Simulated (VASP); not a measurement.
# Sb2PdPt: energy above the fitted minimum against volume, fitted and tested on a withheld row

System: Sb2PdPt, 1 Pt, 2 Sb and 1 Pd in the cell, space group P-3m1. It takes the structure of a Materials Project entry for Bi2PdPt (space group 164 there), with some of its atoms replaced by other elements, volume scaled by an estimate. From the study “Sb2PdPt with optB88-vdW: from relaxation to properties”.

Method: Birch-Murnaghan fit, optB88-vdW; plane waves and PAW; invented cell (VASP 6.6.1). Spin-orbit coupling is left out, and with elements this heavy it would split and shift bands near the Fermi level. The k-sampling is coarse for a metal, so the Fermi level, pressures and the shape of the cell carry errors. Modes at Γ alone can't show that the crystal is stable at other wave vectors. All values are for a static lattice at zero temperature.

Computed values, one withheld:

| volume (Å³/atom) | energy above the fitted minimum (eV/atom) |
| --- | --- |
| 20.06 | 0.03243 |
| 20.487 | 0.01391 |
| 20.914 | 0.00343 |
| 21.341 | ? |
| 21.767 | 0.00280 |
| 22.194 | 0.01108 |
| 22.621 | 0.02413 |

What energy above the fitted minimum should the row at volume = 21.341 Å³/atom hold? Fit a suitable law to the other rows.

**Law.** Energy against volume follows the Birch–Murnaghan form, which is a polynomial in the Eulerian strain: third order, a cubic in t = (V/21.341)^(−2/3) − 1. In symbols, E = c0 + c1 t + c2 t² + c3 t³, with energy above the fitted minimum in eV/atom.

**Fit.** Least squares on 6 rows gives c0 = 1.6074e-5, c1 = 0.012695, c2 = 17.4336 and c3 = 12.4874.

| volume (Å³/atom) | t | computed | fit | computed − fit |
| --- | --- | --- | --- | --- |
| 20.06 | 0.042132 | 0.03243 | 0.032431 | -0.000001 |
| 20.487 | 0.0276 | 0.01391 | 0.013910 | 0.000000 |
| 20.914 | 0.013565 | 0.00343 | 0.003428 | 0.000002 |
| 21.767 | -0.01309 | 0.00280 | 0.002809 | -0.000009 |
| 22.194 | -0.02579 | 0.01108 | 0.011070 | 0.000010 |
| 22.621 | -0.038088 | 0.02413 | 0.024134 | -0.000004 |

The slope vanishes at t = -3.64e-4, so the minimum lies at V = 21.341 × (1 + t)^(−3/2) = 21.35 Å³/atom. There B = V d²E/dV² = (4/9)(1 + t)² (d²E/dt²) / V = 116 GPa.

**Prediction.** At volume = 21.341 Å³/atom, t = 0, so the law predicts 0.000016 eV/atom. The computed value is -0.00002 eV/atom, 0.000036 below the prediction. The row lies between fitted rows, so this is an interpolation. The miss is 6.1 times the rms residual of the fit, 0.000006.

Measured cost of this study's runs, whether or not they are used above (VASP, optB88-vdW, Sb2PdPt, 4 atoms, cutoff 400 eV), all on 2 MPI ranks of Intel Xeon 6975P-C (Granite Rapids), shared host:

| run | k-mesh | runs | wall time |
| --- | --- | --- | --- |
| cell relaxation | 5×5×3 | 1 | 91 s |
| cell relaxation | 6×6×4 | 1 | 3.8 min |
| SCF | 6×6×4 | 8 | 21 to 34 s each |
| SCF and bands | 6×6×4 | 1 | 55 s |
| SCF and DOS | 9×9×6 | 1 | 46 s |
| finite displacements | 11×11×7 | 1 | 11 min |

[Hosts, paths, dates, database ids (printed as entryN), source tags and the programs' standing remarks are cut or masked in the printed files.]

[A measured line is paired with the nearest computed mode of its activity, which favours agreement.]

[In band tables of VASP the shares of atoms and orbitals are scaled to a sum of 1 inside the atoms' spheres.]
